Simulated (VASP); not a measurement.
## ThS: single point with PBEsol

The system is ThS.

```
Th S
1.0
     0.00000    2.84100    2.84100
     2.84100    0.00000    2.84100
     2.84100    2.84100    0.00000
Th S
1 1
Cartesian
  0.0000 0.0000 0.0000
  2.8410 2.8410 2.8410
```

```json
{"Program": "VASP 6.6.1", "Task": "single point", "Functional": "PBEsol", "Potentials or basis": "VASP PAW PBE potentials, release 64 (Th, S)", "Cutoff": "500 eV", "k mesh": "7 × 7 × 7", "Occupations": "methfessel-paxton, width 0.1 eV", "Spin": "no spin polarisation"}
```

| Quantity | Value |
| --- | --- |
| Pressure | -1.9 GPa |
| Band gap on the k mesh | zero (bands 9 and 10 overlap by 0.87 eV) |

Levels at points of the mesh, in eV from the Fermi level:
| k point | band 7 | band 8 | band 9 | band 10 | band 11 | band 12 |
| --- | --- | --- | --- | --- | --- | --- |
| (0.00, 0.00, 0.00) | -4.22 | -4.22 | -0.68 | -0.68 | -0.68 | 0.55 |

Run time: 26 s on 1 thread of Intel(R) Xeon(R) Platinum 8259CL CPU @ 2.50GHz (Skylake/Cascade Lake), with other jobs on the host, peak memory 0.18 GiB.

Caveat: the PAW data sets were made with another functional, which shifts forces and pressure a little; spin-orbit coupling is left out, which moves the levels of the heavy elements.
